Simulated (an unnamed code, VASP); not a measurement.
# Cross-check of Te between VASP and the unnamed code, part 2 of 2

Wanted: the spread between two codes on one cell, functional and k mesh. The cell is taken from a series of runs on this material, whose earlier steps may have relaxed, scaled, displaced or heated it; both programs get it as it stands.

VASP 6.6.1 and the unnamed code.

So far. Step 2 (VASP: single point, PBEsol, spin-orbit coupling): The run ends at a pressure of -1.10 GPa, with forces up to 0.047 eV/Å.

## 5. What the set-up changes

Further runs change the set-up of one program: the unnamed code's method, potentials or start, or VASP's data sets, cutoff or form of LDA. The table gives the unnamed code less VASP for each quantity, since a change that brings one quantity closer may part another.

| run | r.m.s. force difference (meV/Å) | pressure (GPa) |
| --- | --- | --- |
| as above | 13 | -0.063 |
| VASP with the data sets Te_sv_GW and a cutoff of 600 eV | 6.3 | 0.81 |

## 6. The unnamed code: single point, LDA, spin-orbit coupling

With cell and atoms fixed, the geometry can't cause a difference; cores, projectors, grids and the points listed under the comparison can.

The cell is taken from a series of runs on this material, whose earlier steps may have relaxed, scaled, displaced or heated it; both programs get it as it stands.

File input.yaml:

```yaml
crystal:
  lattice:
    - [4.4572, 0.0, 0.0]
    - [-2.2286, 3.8600484297, 0.0]
    - [0.0, 0.0, 5.929]
  atoms:
    - { symbol: Te, position: [0.2729113547, 0.0, 0.3333333333] }
    - { symbol: Te, position: [0.0, 0.2729113547, 0.6666666667] }
    - { symbol: Te, position: [0.7270886453, 0.7270886453, 0.0] }
kpoints:
  mp_grid: { grid: [9, 9, 6] }
  band_path:
    path:
      - [0.0, 0.0, 0.0]
      - [0.05, 0.0, 0.0]
      - [0.1, 0.0, 0.0]
      - [0.15, 0.0, 0.0]
      - [0.2, 0.0, 0.0]
      - [0.25, 0.0, 0.0]
      - [0.3, 0.0, 0.0]
      - [0.35, 0.0, 0.0]
      - [0.4, 0.0, 0.0]
      - [0.45, 0.0, 0.0]
      - [0.5, 0.0, 0.0]
      - [0.48333333, 0.03333333, 0.0]
      - [0.46666667, 0.06666667, 0.0]
      - [0.45, 0.1, 0.0]
      - [0.43333333, 0.13333333, 0.0]
      - [0.41666667, 0.16666667, 0.0]
      - [0.4, 0.2, 0.0]
      - [0.38333333, 0.23333333, 0.0]
      - [0.36666667, 0.26666667, 0.0]
      - [0.35, 0.3, 0.0]
      - [0.33333333, 0.33333333, 0.0]
      - [0.3, 0.3, 0.0]
      - [0.26666667, 0.26666667, 0.0]
      - [0.23333333, 0.23333333, 0.0]
      - [0.2, 0.2, 0.0]
      - [0.16666667, 0.16666667, 0.0]
      - [0.13333333, 0.13333333, 0.0]
      - [0.1, 0.1, 0.0]
      - [0.06666667, 0.06666667, 0.0]
      - [0.03333333, 0.03333333, 0.0]
      - [0.0, 0.0, 0.0]
      - [0.0, 0.0, 0.05]
      - [0.0, 0.0, 0.1]
      - [0.0, 0.0, 0.15]
      - [0.0, 0.0, 0.2]
      - [0.0, 0.0, 0.25]
      - [0.0, 0.0, 0.3]
      - [0.0, 0.0, 0.35]
      - [0.0, 0.0, 0.4]
      - [0.0, 0.0, 0.45]
      - [0.0, 0.0, 0.5]
      - [0.05, 0.0, 0.5]
      - [0.1, 0.0, 0.5]
      - [0.15, 0.0, 0.5]
      - [0.2, 0.0, 0.5]
      - [0.25, 0.0, 0.5]
      - [0.3, 0.0, 0.5]
      - [0.35, 0.0, 0.5]
      - [0.4, 0.0, 0.5]
      - [0.45, 0.0, 0.5]
      - [0.5, 0.0, 0.5]
      - [0.48333333, 0.03333333, 0.5]
      - [0.46666667, 0.06666667, 0.5]
      - [0.45, 0.1, 0.5]
      - [0.43333333, 0.13333333, 0.5]
      - [0.41666667, 0.16666667, 0.5]
      - [0.4, 0.2, 0.5]
      - [0.38333333, 0.23333333, 0.5]
      - [0.36666667, 0.26666667, 0.5]
      - [0.35, 0.3, 0.5]
      - [0.33333333, 0.33333333, 0.5]
      - [0.3, 0.3, 0.5]
      - [0.26666667, 0.26666667, 0.5]
      - [0.23333333, 0.23333333, 0.5]
      - [0.2, 0.2, 0.5]
      - [0.16666667, 0.16666667, 0.5]
      - [0.13333333, 0.13333333, 0.5]
      - [0.1, 0.1, 0.5]
      - [0.06666667, 0.06666667, 0.5]
      - [0.03333333, 0.03333333, 0.5]
      - [0.0, 0.0, 0.5]
      - [0.5, 0.0, 0.5]
      - [0.5, 0.0, 0.45]
      - [0.5, 0.0, 0.4]
      - [0.5, 0.0, 0.35]
      - [0.5, 0.0, 0.3]
      - [0.5, 0.0, 0.25]
      - [0.5, 0.0, 0.2]
      - [0.5, 0.0, 0.15]
      - [0.5, 0.0, 0.1]
      - [0.5, 0.0, 0.05]
      - [0.5, 0.0, 0.0]
      - [0.33333333, 0.33333333, 0.5]
      - [0.33333333, 0.33333333, 0.45]
      - [0.33333333, 0.33333333, 0.4]
      - [0.33333333, 0.33333333, 0.35]
      - [0.33333333, 0.33333333, 0.3]
      - [0.33333333, 0.33333333, 0.25]
      - [0.33333333, 0.33333333, 0.2]
      - [0.33333333, 0.33333333, 0.15]
      - [0.33333333, 0.33333333, 0.1]
      - [0.33333333, 0.33333333, 0.05]
      - [0.33333333, 0.33333333, 0.0]
    npoints: 1
hamiltonian:
  xc: lda
  pseudopotentials: { kind: paw_fr }
scf:
  occupations: { method: gaussian, width: 0.01 }
  n_extra_bands: 9
output:
  forces: true
  stress: true
  eigenvalues: true
  populations: true
magnetization:
  noncollinear: true
  spin_orbit: true
```

On the command line:

```bash
$ dft run input.yaml --threads 4 --pin off --max-ram 8192MiB --backend cpu --events-out ev --progress --plain --runs-dir out
```

Numbers of over 12 decimals in the logs are rounded to 6 here.

The log of the run:

```text
[...]
Crystal: 3 atoms, lattice volume = 102.008 Å³
Basis set: ecut = 420 eV, 2017 PW (Γ)
Bands: 57, of which v1, the nominal top of the filled ones, is band 48 counted from 1 (47 counted from 0)
Symmetry: 6 space group operations + 6 with time reversal
[...]
k-points: 62 of 486 (time reversal used)
[...]
k-point 2: bands = [... 44 lower, 7.0738, 7.3285, 7.4033, 7.6644, 8.6181, 8.6954, 9.0347, 9.1886, ... 5 higher]
  k-point 61: bands = [... 44 lower, 8.2573, 8.2573, 8.4824, 8.6156, 8.6156, 8.6460, 9.5326, 9.6272, ... 5 higher]
--- Löwdin populations: 3 sites ---
  site symbol       q [e]
     0     Te     15.9566
     1     Te     15.9566
     2     Te     15.9566
  spilling = 0.002714 (of n_electrons = 48.000000)
[key lines of the parts left out:]
SCF converged after 8 iterations
Magnetization: |M| = 0.0000 μB,  M = (+0.0000, +0.0000, +0.0000) μB
Free energy (F): -20489.383322 eV
Fermi energy:    8.613367 eV
P = ⅓ Tr σ = -2.1237 GPa (-21.237 kbar)
```

Elapsed: 79 s, on 4 threads of Arm Neoverse N1, shared host; peak memory 1.1 GiB.

## 7. VASP: single point, LDA, spin-orbit coupling

The same cell, functional (in two slightly different forms), mesh and smearing now go to VASP, with its own data sets.

File INCAR:

```
SYSTEM = Te
PREC = Accurate
ENCUT = 500
EDIFF = 1E-06
NELM = 200
ISMEAR = 0
SIGMA = 0.01
LREAL = .FALSE.
ALGO = Normal
GGA = PW92
LNONCOLLINEAR = .TRUE.
MAGMOM = 0 0 0 0 0 0 0 0 0
NBANDS = 30
GGA_COMPAT = .FALSE.
LASPH = .TRUE.
LSORBIT = .TRUE.
LORBIT = 11
LWAVE = .FALSE.
LCHARG = .FALSE.
ISIF = 2
KPAR = 2
```

File POSCAR:

```
Te
1.0
    4.4572000000      0.0000000000      0.0000000000
   -2.2286000000      3.8600484297      0.0000000000
    0.0000000000      0.0000000000      5.9290000000
Te
3
Direct
    0.2729113547      0.0000000000      0.3333333333
    0.0000000000      0.2729113547      0.6666666667
    0.7270886453      0.7270886453      0.0000000000
```

File KPOINTS:

```
Automatic mesh
0
Gamma
9 9 6
0 0 0
```

PAW data sets: Te (LDA family, release 64).

On the command line:

```bash
$ mpirun -np 2 vasp_ncl
```

The log of the run:

```text
[banner, memory and clock lines left out]
running    2 mpi-ranks, on    1 nodes
[...]
[... a notice as in an earlier step ...]

 LDA part: xc-table for (Slater(with rela. corr.)+PW92), standard interpolation
 POSCAR, INCAR and KPOINTS ok, starting setup
[...]
entering main loop
       N       E                     dE             d eps       ncg     rms          rms(c)
DAV:   1     0.772171512479E+02    0.77217E+02   -0.62780E+03  5760   0.935E+02
DAV:   2    -0.489112119672E+01   -0.82108E+02   -0.78511E+02  7544   0.146E+02
DAV:   3    -0.115995432655E+02   -0.67084E+01   -0.66384E+01  7154   0.446E+01
DAV:   4    -0.117435070745E+02   -0.14396E+00   -0.14384E+00  6920   0.758E+00
[...]
DAV:   9    -0.117035580335E+02    0.37493E-03   -0.64753E-04  6264   0.155E-01    0.102E-01
DAV:  10    -0.117035638743E+02   -0.58408E-05   -0.16130E-04  6848   0.683E-02    0.423E-02
DAV:  11    -0.117035645087E+02   -0.63435E-06   -0.46587E-06  6566   0.134E-02
   1 F= -.11703565E+02 E0= -.11703553E+02  d E =-.233855E-04  mag=     0.0000     0.0000     0.0000
```

Parts of OUTCAR (step 7):

```text
  Total       -1.3502836     -1.3502836     -1.1873298     -0.0000000      0.0000000      0.0000000
  in kB      -21.2079771    -21.2079771    -18.6485738     -0.0000000      0.0000000      0.0000000
  external PRESSURE =     -20.3548427 kB  Pullay stress =       0.0000000 kB

 POSITION                                       TOTAL-FORCE (eV/Angst)
 -----------------------------------------------------------------------------------
      1.21642      0.00000      1.97633         0.007927      0.000000      0.000000
     -0.60821      1.05345      3.95267        -0.003964      0.006865     -0.000000
      1.62039      2.80660      0.00000        -0.003964     -0.006865     -0.000000
 -----------------------------------------------------------------------------------
    total drift:                               -0.000000     -0.000000     -0.000000

  FREE ENERGIE OF THE ION-ELECTRON SYSTEM (eV)
  ---------------------------------------------------
  free  energy   TOTEN  =       -11.7035645087 eV

  energy  without entropy=      -11.7035411232  energy(sigma->0) =      -11.70355282

 magnetization (x)
# of ion       s       p       d       tot
------------------------------------------
    1       -0.000  -0.000   0.000  -0.000
    2        0.000   0.000  -0.000   0.000
    3        0.000   0.000  -0.000   0.000
--------------------------------------------------
tot          0.000   0.000   0.000   0.000

 magnetization (y)
# of ion       s       p       d       tot
------------------------------------------
    1        0.000   0.000  -0.000  -0.000
    2       -0.000  -0.000   0.000  -0.000
    3        0.000   0.000  -0.000   0.000
--------------------------------------------------
tot          0.000   0.000  -0.000  -0.000

 magnetization (z)
# of ion       s       p       d       tot
------------------------------------------
    1       -0.000   0.000  -0.000  -0.000
    2        0.000  -0.000   0.000  -0.000
    3        0.000   0.000  -0.000  -0.000
--------------------------------------------------
tot         -0.000  -0.000  -0.000  -0.000

[... 2 parts as in an earlier step ...]

[... 1 further part left out ...]
[key lines of the parts left out:]
E-fermi :   5.9650
```

The run ends at a pressure of -2.04 GPa, with forces up to 0.0079 eV/Å.

## 8. Side by side

What differs besides the data sets and the points named for the pairs above, as far as they apply: the data sets hold 48 valence electrons in the unnamed code (on its fully relativistic PAW (standard-fr) files) and 18 in VASP; VASP's log shows a relativistic correction to its local exchange, the unnamed code's none. Total energies have different zeros and are not compared.

The two programs side by side:

| quantity | unnamed code | VASP | difference |
| --- | --- | --- | --- |
| pressure (GPa) | -2.12 | -2.04 | -0.09 |

The largest component of a force difference here is 22 meV/Å.

## 9. Outcome

| Quantity | Value |
| --- | --- |
| r.m.s. force difference (single point, PBEsol, spin-orbit coupling) | 13 meV/Å |
| r.m.s. force difference (single point, LDA, spin-orbit coupling) | 13 meV/Å |

What this shows: The r.m.s. force difference is 13 meV/Å (single point, PBEsol, spin-orbit coupling), beyond the 12 meV/Å picked in this series as the mark of a large difference. The data sets hold unlike numbers of valence electrons (48 in the unnamed code and 18 in VASP), so part of the differences may come from the potentials. Single point, PBEsol, spin-orbit coupling, VASP with the data sets Te_sv_GW and a cutoff of 600 eV: r.m.s. force difference goes from 13 to 6.3 meV/Å; the difference in pressure goes from -0.063 to 0.81 GPa. What causes the difference of the single point, LDA, spin-orbit coupling pair stays open here. Such differences can come from data sets, numerical settings and the points named under the comparisons, not from the functional's error against experiment.

[Lines on the potential files, build, host, timing and source positions are cut from VASP's logs without a mark.]

[Logs are printed without paths, hosts, clocks, repeated set-up lines and the standing remarks that a program may print on its own settings, such as how far it seeks lower states.]

[Hosts, paths, dates, database ids (printed as entryN), source tags and the programs' standing remarks are cut or masked in the printed files.]

[VASP runs that did not converge can be left out without a line of their own.]
